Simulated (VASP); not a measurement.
# Ta2O5 (P1) in VASP: further runs

Runs on Ta2O5. Level: r2SCAN. Tasks: single point.

Program: VASP 6.6.1. These are calculated values, not measurements. Logs are shortened: lines on timing, memory, paths and dates and some standing lists are left out, and cuts for length are marked.

### 1 The cell of the first run

The typed cell holds 14 atoms: a = 3.958 Å, b = 3.958 Å, c = 11.179 Å, α = 92.24°, β = 92.24°, γ = 80.79°.

### 2 Single point, r2SCAN (the distance across one plane changed)

POSCAR reads:

```
Ta2O5
1.0
   -3.0140615512      2.5646497230     -0.0080547553
   -3.0140615512     -2.5646497230     -0.0080547553
    0.5442234458      0.0000000000     11.1659452293
Ta O
4 10
Direct
    0.9180338411      0.9933130841      0.0576646166
    0.4137689578      0.4890482008      0.5128796110
    0.5038473566      0.5791265996      0.2454175267
   -0.0004175267      0.0748617163      0.7006325210
    0.6887743236      0.1050626771      0.2188312959
    0.1845094403      0.6007977938      0.6740462903
    0.2400160605      0.3626215623      0.3607815141
    0.7357511772      0.8583566790      0.8159965085
    0.9717543186      0.5254061222      0.1515410716
    0.4674894353      0.0211412389      0.6067560660
    0.1260091118      0.2486146136      0.8527306180
    0.6302739951      0.7528794969      0.3975156236
    0.3920977636      0.8083861171      0.0842508474
    0.8878328803      0.3041212338      0.5394658418
```

INCAR.step1 reads:

```
SYSTEM = Ta2O5
PREC     = Accurate       ! precision mode
ENCUT    = 520            ! plane-wave cutoff, eV
ISMEAR   = 0              ! smearing method
SIGMA    = 0.05           ! smearing width, eV
LREAL    = .FALSE.        ! projectors in reciprocal space
LASPH    = .TRUE.         ! aspherical terms in the spheres
NELM     = 100            ! most SCF steps
NBANDS   = 65             ! bands
GGA      = PE             ! functional
ALGO     = Normal         ! electronic algorithm
EDIFF    = 1E-4           ! SCF threshold, eV
LWAVE    = .TRUE.         ! write WAVECAR
LCHARG   = .FALSE.        ! write CHGCAR
```

INCAR.step2 reads:

```
SYSTEM = Ta2O5
PREC     = Accurate       ! precision mode
ENCUT    = 520            ! plane-wave cutoff, eV
EDIFF    = 1E-7           ! SCF threshold, eV
ISMEAR   = 0              ! smearing method
SIGMA    = 0.05           ! smearing width, eV
LREAL    = .FALSE.        ! projectors in reciprocal space
LASPH    = .TRUE.         ! aspherical terms in the spheres
NELM     = 100            ! most SCF steps
ALGO     = Normal         ! electronic algorithm
ISIF     = 2              ! what is computed and relaxed
LWAVE    = .FALSE.        ! write WAVECAR
LCHARG   = .TRUE.         ! write CHGCAR
METAGGA  = R2SCAN         ! meta-GGA
LMIXTAU  = .TRUE.       
LELF     = .TRUE.         ! ELF
LVHAR    = .TRUE.       
NBANDS   = 65             ! bands
ISTART   = 1
```

KPOINTS reads:

```
Automatic mesh
0
G
  6 6 3
  0 0 0
```

Potentials or basis: VASP PAW PBE potentials, release 64 (Ta_pv, O).

Command:

```bash
> cat potpaw_PBE.64/Ta_pv/POTCAR potpaw_PBE.64/O/POTCAR > POTCAR
> cp INCAR.step1 INCAR
> mpirun -np 1 vasp_std > vasp.out
> cp INCAR.step2 INCAR
> mpirun -np 1 vasp_std > vasp.out
```

OUTCAR:

```text
SYSTEM = Ta2O5
   PREC = Accurate
   ENCUT = 520
   EDIFF = 1E-7
   ISMEAR = 0
   LREAL = .FALSE.
   LASPH = .TRUE.
   NELM = 100
   ISIF = 2
   METAGGA = R2SCAN
   ISTART = 1

 ion  position               nearest neighbor table
   1  0.918  0.993  0.058-  13 1.92   5 2.05   9 2.14  13 2.35   9 2.35  11 2.75   3 3.34   3 3.34
                             3 3.34
   2  0.414  0.489  0.513-   7 1.89  14 1.92  12 1.99   6 2.05  10 2.14  14 2.35  10 2.35   3 3.07
                             4 3.34   4 3.34   4 3.34
   3  0.504  0.579  0.245-  12 1.89   5 1.92   7 1.99  13 2.05   9 2.14   5 2.35   9 2.35   2 3.07
                             1 3.34   1 3.34   1 3.34
   4  1.000  0.075  0.701-  11 1.89   6 1.92   8 1.99  14 2.05  10 2.14   6 2.35  10 2.35   2 3.34
                             2 3.34   2 3.34
   5  0.689  0.105  0.219-   3 1.92   1 2.05   3 2.35
   6  0.185  0.601  0.674-   4 1.92   2 2.05   4 2.35
   7  0.240  0.363  0.361-   2 1.89   3 1.99
   8  0.736  0.858  0.816-   4 1.99
   9  0.972  0.525  0.152-   1 2.14   3 2.14   1 2.35   3 2.35
  10  0.467  0.021  0.607-   2 2.14   4 2.14   4 2.35   2 2.35
  11  0.126  0.249  0.853-   4 1.89   1 2.75
  12  0.630  0.753  0.398-   3 1.89   2 1.99
  13  0.392  0.808  0.084-   1 1.92   3 2.05   1 2.35
  14  0.888  0.304  0.539-   2 1.92   4 2.05   2 2.35

  LATTYP: Found a base centered monoclinic cell.
 ALAT       =     6.0281446278
 B/A-ratio  =     0.8508919017
 C/A-ratio  =     1.8545009555
 COS(beta)  =    -0.0513508288

  Lattice vectors:

 A1 = (  -3.0140615512,   2.5646497230,  -0.0080547553)
 A2 = (  -3.0140615512,  -2.5646497230,  -0.0080547553)
 A3 = (   0.5442234458,   0.0000000000,  11.1659452293)

Analysis of symmetry for initial positions (statically):
=====================================================================
 Subroutine PRICEL returns:
 Original cell was already a primitive cell.

 Routine SETGRP: Setting up the symmetry group for a
 base centered monoclinic supercell.

 Subroutine GETGRP returns: Found  1 space group operations
 (whereof  1 operations were pure point group operations)
 out of a pool of  4 trial point group operations.

The static configuration has the point symmetry C_1 .

Analysis of symmetry for dynamics (positions and initial velocities):
=====================================================================
 Subroutine PRICEL returns:
 Original cell was already a primitive cell.

 Routine SETGRP: Setting up the symmetry group for a
 base centered monoclinic supercell.

 Subroutine GETGRP returns: Found  1 space group operations
 (whereof  1 operations were pure point group operations)
 out of a pool of  4 trial point group operations.

The dynamic configuration has the point symmetry C_1 .

 Subroutine INISYM returns: Found  1 space group operations
 (whereof  1 operations are pure point group operations),
 and found     1 'primitive' translations

----------------------------------------------------------------------------------------

                                     Primitive cell

  volume of cell :     172.6033

  direct lattice vectors                    reciprocal lattice vectors
    -3.014061551  2.564649723 -0.008054755    -0.165910724  0.194958397  0.008086418
    -3.014061551 -2.564649723 -0.008054755    -0.165910724 -0.194958397  0.008086418
     0.544223446  0.000000000 11.165945229    -0.000239365  0.000000000  0.089569691

  length of vectors
     3.957532074  3.957532074 11.179199972     0.256126014  0.256126014  0.089570011

  position of ions in fractional coordinates (direct lattice)
     0.918033841  0.993313084  0.057664617
     0.413768958  0.489048201  0.512879611
     0.503847357  0.579126600  0.245417527
     0.999582473  0.074861716  0.700632521
     0.688774324  0.105062677  0.218831296
     0.184509440  0.600797794  0.674046290
     0.240016060  0.362621562  0.360781514
     0.735751177  0.858356679  0.815996508
     0.971754319  0.525406122  0.151541072
     0.467489435  0.021141239  0.606756066
     0.126009112  0.248614614  0.852730618
[... 30 lines left out ...]

  Cartesian coordinates                     Fractional coordinates (reciprocal lattice)
    -0.027651787  0.032493066  0.001347736     0.166666667 -0.000000000 -0.000000000
    -0.027651787 -0.032493066  0.001347736    -0.000000000  0.166666667 -0.000000000
    -0.000079788  0.000000000  0.029856564    -0.000000000 -0.000000000  0.333333333

  Length of vectors
     0.042687669  0.042687669  0.029856670

  Shift w.r.t. Gamma in fractional coordinates (k-lattice)
     0.000000000  0.000000000  0.000000000

 Subroutine IBZKPT returns following result:
 ===========================================

 Found     56 irreducible k-points:

 Following reciprocal coordinates:
            Coordinates               Weight
  0.000000  0.000000  0.000000      1.000000
  0.166667 -0.000000 -0.000000      2.000000
  0.000000 -0.166667  0.000000      2.000000
  0.333333  0.000000 -0.000000      2.000000
 -0.000000 -0.333333  0.000000      2.000000
  0.500000 -0.000000 -0.000000      1.000000
[... 16 lines left out ...]
 -0.000000 -0.166667 -0.333333      2.000000
  0.333333  0.000000  0.333333      2.000000
 [... further k-points ...]
   k-points           NKPTS =     56   k-points in BZ     NKDIM =     56   number of bands    NBANDS=     65
   number of dos      NEDOS =    301   number of ions     NIONS =     14
   total plane-waves  NPLWV =  75600
   dimension x,y,z NGX =    30 NGY =   30 NGZ =   84
   dimension x,y,z NGXF=    60 NGYF=   60 NGZF=  168
   ions per type =               4  10
   NGX,Y,Z   is equivalent  to a cutoff of  12.60, 12.60, 12.49 a.u.
   NGXF,Y,Z  is equivalent  to a cutoff of  25.20, 25.20, 24.98 a.u.
 SYSTEM =  Ta2O5
   PREC   = accura    normal or accurate (medium, high low for compatibility)
   ISTART =      1    job   : 0-new  1-cont  2-samecut
   ICHARG =      0    charge: 1-file 2-atom 10-const
   ISPIN  =      1    spin polarized calculation?
   LNONCOLLINEAR =      F non collinear calculations
   LSORBIT =      F    spin-orbit coupling
   LASPH  =      T    aspherical Exc in radial PAW
   ENCUT  =  520.0 eV  38.22 Ry    6.18 a.u.   7.36  7.36 20.79*2*pi/ulx,y,z
   NELM   =    100;   NELMIN=  2; NELMDL=  0     # of ELM steps
   EDIFF  = 0.1E-06   stopping-criterion for ELM
   LREAL  =      F    real-space projection
   EDIFFG = 0.1E-05   stopping-criterion for IOM
   NSW    =      0    number of steps for IOM
   IBRION =     -1    ionic relax: 0-MD 1-quasi-New 2-CG
   NFREE  =      0    steps in history (QN), initial steepest desc. (CG)
   ISIF   =      2    stress and relaxation
   ISYM   =      2    0-nonsym 1-usesym 2-fastsym
   POTIM  = 0.5000    time-step for ionic-motion
   TEBEG  =    0.0;   TEEND  =   0.0 temperature during run
   PSTRESS=    0.0 pullay stress
   NELECT =     104.0000    total number of electrons
   NUPDOWN=      -1.0000    fix difference up-down
   EMIN   =  10.00;   EMAX   =-10.00  energy-range for DOS
   EFERMI =   0.00;   METHOD = LEGACY
   ISMEAR =     0;   SIGMA  =   0.05  broadening in eV -4-tet -1-fermi 0-gaus
   EFERMI_NEDOS =   21; number of points for ismear=-14 and -15
   IALGO  =     38    algorithm
   IMIX   =      4    mixing-type and parameters
     AMIX     =   0.40;   BMIX     =  1.00
     AMIX_MAG =   1.60;   BMIX_MAG =  1.00
  volume/ion in A,a.u.               =      12.33        83.20
  Fermi-wavevector in a.u.,A,eV,Ry     =   1.382726  2.612974 26.013417  1.911932
  Thomas-Fermi vector in A             =   2.507391
   LORBIT       =      0    0 simple, 1 ext, 2 COOP (PROOUT), +10 PAW based schemes
   METAGGA = R2SCAN    functional components
   LHFCALC =     F    Hartree Fock is set to
   AEXX    =    0.0000 exact exchange contribution
   IVDW    =     0    specifies the selected vdW correction
   LEPSILON=     F    determine dielectric tensor
   LRPA    =     F    only Hartree local field effects (RPA)
 non-spin polarized calculation
 Gauss-broadening in eV      SIGMA  =   0.05
  energy-cutoff  :      520.00
  volume of cell :      172.60
 maximum number of plane-waves:      4683
 NGX is ok and might be reduce to    30
   NGX = 15   NGY = 15   NGZ = 41

 number of electron     103.9999995 magnetization

 Free energy of the ion-electron system (eV)
  ---------------------------------------------------
  ext. energy  EPLUGINS =         0.00000000
  ---------------------------------------------------
  free energy    TOTEN  =      -285.41635653 eV

  energy without entropy =     -285.41079120  energy(sigma->0) =     -285.41357387

 E-fermi :   3.6116     XC(G=0): -11.5214

 val. band max:        3.6053867264   @ k =   0.5000   0.3333  -0.0000
 cond. band min:       3.6139703481   @ k =   0.5000   0.3333   0.3333
 fundamental gap:      0.0085836217
 Fermi energy:         3.6116024110

 k-point     1 :       0.0000    0.0000    0.0000
  band No.  band energies     occupation
      1     -35.3533      2.00000
      2     -35.1098      2.00000
      3     -35.0546      2.00000
      4     -34.6604      2.00000
      5     -34.6031      2.00000
      6     -34.4923      2.00000
[... 1597 lines left out ...]
     63       7.4316      0.00000
     64       7.8969      0.00000

 [... further k-points ...]

 [bands above 64 left out]

------------------------ aborting loop because EDIFF is reached ----------------------------------------

  FORCE on cell =-STRESS in cart. coord.  units (eV):
  Direction    XX          YY          ZZ          XY          YZ          ZX
  --------------------------------------------------------------------------------------
  -------------------------------------------------------------------------------------
  Total       -1.3010427     -1.5481534    -16.7944777     -0.1662872      1.7154804     -1.9765280
  in kB      -12.0768320    -14.3706196   -155.8934938     -1.5435489     15.9238199    -18.3469746
  external PRESSURE =     -60.7803151 kB  Pullay stress =       0.0000000 kB

 VOLUME and BASIS-vectors are now :
 -----------------------------------------------------------------------------
  energy-cutoff  :      520.00
  volume of cell :      172.60
      direct lattice vectors                 reciprocal lattice vectors
    -3.014061551  2.564649723 -0.008054755    -0.165910724  0.194958397  0.008086418
    -3.014061551 -2.564649723 -0.008054755    -0.165910724 -0.194958397  0.008086418
     0.544223446  0.000000000 11.165945229    -0.000239365  0.000000000  0.089569691

 POSITION                                       TOTAL-FORCE (eV/Angst)
 -----------------------------------------------------------------------------------
     -5.72953     -0.19306      0.62848         0.351391      0.123407     -1.905779
     -2.44203     -0.19306      5.71951         0.127028      0.055040      2.688130
     -3.13059     -0.19306      2.73160         0.180973     -0.387401      2.431997
     -2.85714      2.37158      7.81457         0.556217     -0.303512      3.515094
     -2.27358      1.49702      2.43706        -0.137095      0.979768     -1.012988
     -2.00013     -1.06763      7.52004         0.137287      0.726082     -0.651285
     -1.62004     -0.31444      4.02361         0.117527     -0.073903     -1.642168
     -4.36065     -0.31444      9.09853        -0.459902     -0.312002      1.410702
     -4.43006      1.14473      1.68004        -0.094618      0.164449     -1.664653
     -1.14255      1.14473      6.77107        -0.021645      0.250276     -0.728112
     -0.66506     -0.31444      9.51853         0.292994      0.099597      1.810226
     -3.95257     -0.31444      4.42750        -0.306543      0.054264     -1.321076
     -3.57248     -1.06763      0.93107        -0.608999     -0.942913     -2.097593
     -3.29903      1.49702      6.01405        -0.134615     -0.433152     -0.832497
 -----------------------------------------------------------------------------------
    total drift:                                0.000728     -0.000477     -0.000493

  FREE ENERGIE OF THE ION-ELECTRON SYSTEM (eV)
  ---------------------------------------------------
  free  energy   TOTEN  =      -285.4163565318 eV

  energy  without entropy=     -285.4107912003  energy(sigma->0) =     -285.41357387
```

Run time: 74 min. Hardware: 1 thread of Oxide Virtual Turin-like, shared host; peak memory 0.54 GiB.

Results:

* Free energy: -285.4164 eV
* Pressure: -6.1 GPa
* Largest force: 3.572 eV/Å
* Band gap on the k mesh: zero (bands 52 and 53 overlap by 0.09 eV)

Forces on the atoms (eV/Å):
```
Ta   0.351  0.123 -1.906
Ta   0.127  0.055  2.688
Ta   0.181 -0.387  2.432
Ta   0.556 -0.304  3.515
O   -0.137  0.980 -1.013
O    0.137  0.726 -0.651
O    0.118 -0.074 -1.642
O   -0.460 -0.312  1.411
O   -0.095  0.164 -1.665
O   -0.022  0.250 -0.728
O    0.293  0.100  1.810
O   -0.307  0.054 -1.321
O   -0.609 -0.943 -2.098
O   -0.135 -0.433 -0.832
```

Levels at points of the mesh, in eV from the Fermi level:
| k point | band 48 | band 49 | band 50 | band 51 | band 52 | band 53 | band 54 | band 55 | band 56 | band 57 |
| --- | --- | --- | --- | --- | --- | --- | --- | --- | --- | --- |
| (0.00, 0.00, 0.00) | -2.31 | -2.05 | -1.38 | -0.74 | -0.29 | 0.69 | 1.20 | 1.61 | 1.88 | 2.16 |
| (0.50, 0.00, 0.00) | -2.32 | -2.06 | -1.65 | -0.80 | -0.36 | -0.08 | 1.15 | 1.24 | 1.82 | 2.08 |
| (0.00, 0.50, 0.00) | -2.23 | -2.06 | -1.47 | -0.88 | -0.53 | 0.16 | 0.62 | 1.50 | 1.70 | 2.26 |
| (0.50, 0.50, 0.00) | -2.29 | -2.11 | -1.43 | -0.26 | -0.03 | 0.18 | 0.46 | 0.98 | 1.28 | 1.59 |

Caveat: the cell differs from its parent crystal (the distance across one plane changed); the stress differs along the axes, from -16 to -1 GPa; the PAW data sets were made with another functional, which shifts forces and pressure a little; spin-orbit coupling is left out, which moves the levels of the heavy elements.

### 3 Single point, r2SCAN (the distance across one plane changed)

POSCAR reads:

```
Ta2O5
1.0
   -3.0140615512      2.5646497230     -0.0080547553
   -3.0140615512     -2.5646497230     -0.0080547553
    0.5455596373      0.0000000000     10.6659470147
Ta O
4 10
Direct
    0.9182913045      0.9935705475      0.0603682071
    0.4160588838      0.4913381268      0.5369258377
    0.5049431069      0.5802223499      0.2569238633
    0.0027106863      0.0779899293      0.7334814939
    0.6897513706      0.1060397241      0.2290911441
    0.1875189500      0.6038073035      0.7056487746
    0.2416268927      0.3642323945      0.3776966612
    0.7393944721      0.8619999739      0.8542542917
    0.9724309254      0.5260827290      0.1586460352
    0.4701985048      0.0238503084      0.6352036658
    0.1298164186      0.2524219204      0.8927106703
    0.6320488393      0.7546543411      0.4161530398
    0.3924739303      0.8087622838      0.0882009264
    0.8902415097      0.3065298632      0.5647585569
```

INCAR.step1 reads:

```
  PREC = Accurate
  ENCUT = 520
  ISMEAR = 0
  SIGMA = 0.05
  LREAL = False
  LASPH = True
  NELM = 60
  NBANDS = 65
  GGA = PE
  ALGO = Normal
  EDIFF = 1E-4
  LWAVE = True
  LCHARG = False
```

INCAR.step2 reads:

```
  PREC = Accurate
  ENCUT = 520
  EDIFF = 1E-6
  ISMEAR = 0
  SIGMA = 0.05
  LREAL = False
  LASPH = True
  NELM = 60
  ALGO = Normal
  ISIF = 2
  LWAVE = False
  LCHARG = True
  METAGGA = R2SCAN
  LMIXTAU = True
  LELF = True
  LVHAR = True
  NBANDS = 65
  ISTART = 1
```

KPOINTS reads:

```
regular mesh
0
Gamma
  6 6 3
```

Potentials or basis: VASP PAW PBE potentials, release 64 (Ta_pv, O).

Command:

```bash
> cat potpaw_PBE.64/Ta_pv/POTCAR potpaw_PBE.64/O/POTCAR > POTCAR
> cp INCAR.step1 INCAR
> mpirun -np 1 vasp_std > vasp.out
> cp INCAR.step2 INCAR
> mpirun -np 1 vasp_std > vasp.out
```

Run time: 50 min. Hardware: 1 thread of Oxide Virtual Turin-like, shared host; peak memory 0.52 GiB.

The run converged. Its results:

```yaml
Free_energy: -288.8136 eV
Pressure: -6.2 GPa
Largest_force: 5.572 eV/Å
Band_gap_on_the_k_mesh: 0.46 eV (least direct gap 0.71 eV)
```

Forces in eV/Å, atoms in the order of the input:
```
Ta  -0.037  0.078 -5.571
Ta   0.127  0.033  2.230
Ta   0.121 -0.290  1.919
Ta   0.596 -0.212  2.978
O   -0.086  0.679 -0.743
O    0.096  0.539 -0.545
O    0.126 -0.069 -1.333
O   -0.563 -0.173  2.928
O   -0.036  0.217 -1.114
O   -0.013  0.172 -0.613
O    0.525  0.116  2.865
O   -0.283  0.032 -1.068
O   -0.465 -0.804 -1.272
O   -0.108 -0.317 -0.660
```

Stress tensor (GPa, compression positive):
```
 -1.17  -0.24  -1.95
 -0.24  -0.30   1.07
 -1.95   1.07 -16.99
```

Levels at points of the mesh, in eV from the valence-band top:
| k point | band 48 | band 49 | band 50 | band 51 | band 52 | band 53 | band 54 | band 55 | band 56 | band 57 |
| --- | --- | --- | --- | --- | --- | --- | --- | --- | --- | --- |
| (0.00, 0.00, 0.00) | -2.43 | -2.25 | -1.40 | -1.04 | -0.59 | 1.66 | 1.80 | 2.24 | 2.51 | 2.65 |
| (0.50, 0.00, 0.00) | -2.45 | -2.14 | -1.80 | -1.01 | -0.53 | 0.51 | 1.66 | 2.05 | 2.32 | 2.43 |
| (0.00, 0.50, 0.00) | -2.36 | -2.04 | -1.64 | -1.07 | -0.76 | 0.88 | 1.47 | 1.90 | 2.45 | 2.75 |
| (0.50, 0.50, 0.00) | -2.40 | -1.91 | -1.41 | -0.57 | 0.00 | 0.71 | 1.12 | 1.59 | 1.96 | 2.39 |

Caveat: the cell differs from its parent crystal (the distance across one plane changed); the stress differs along the axes, from -17 to -0 GPa; the PAW data sets were made with another functional, which shifts forces and pressure a little; spin-orbit coupling is left out, which moves the levels of the heavy elements.
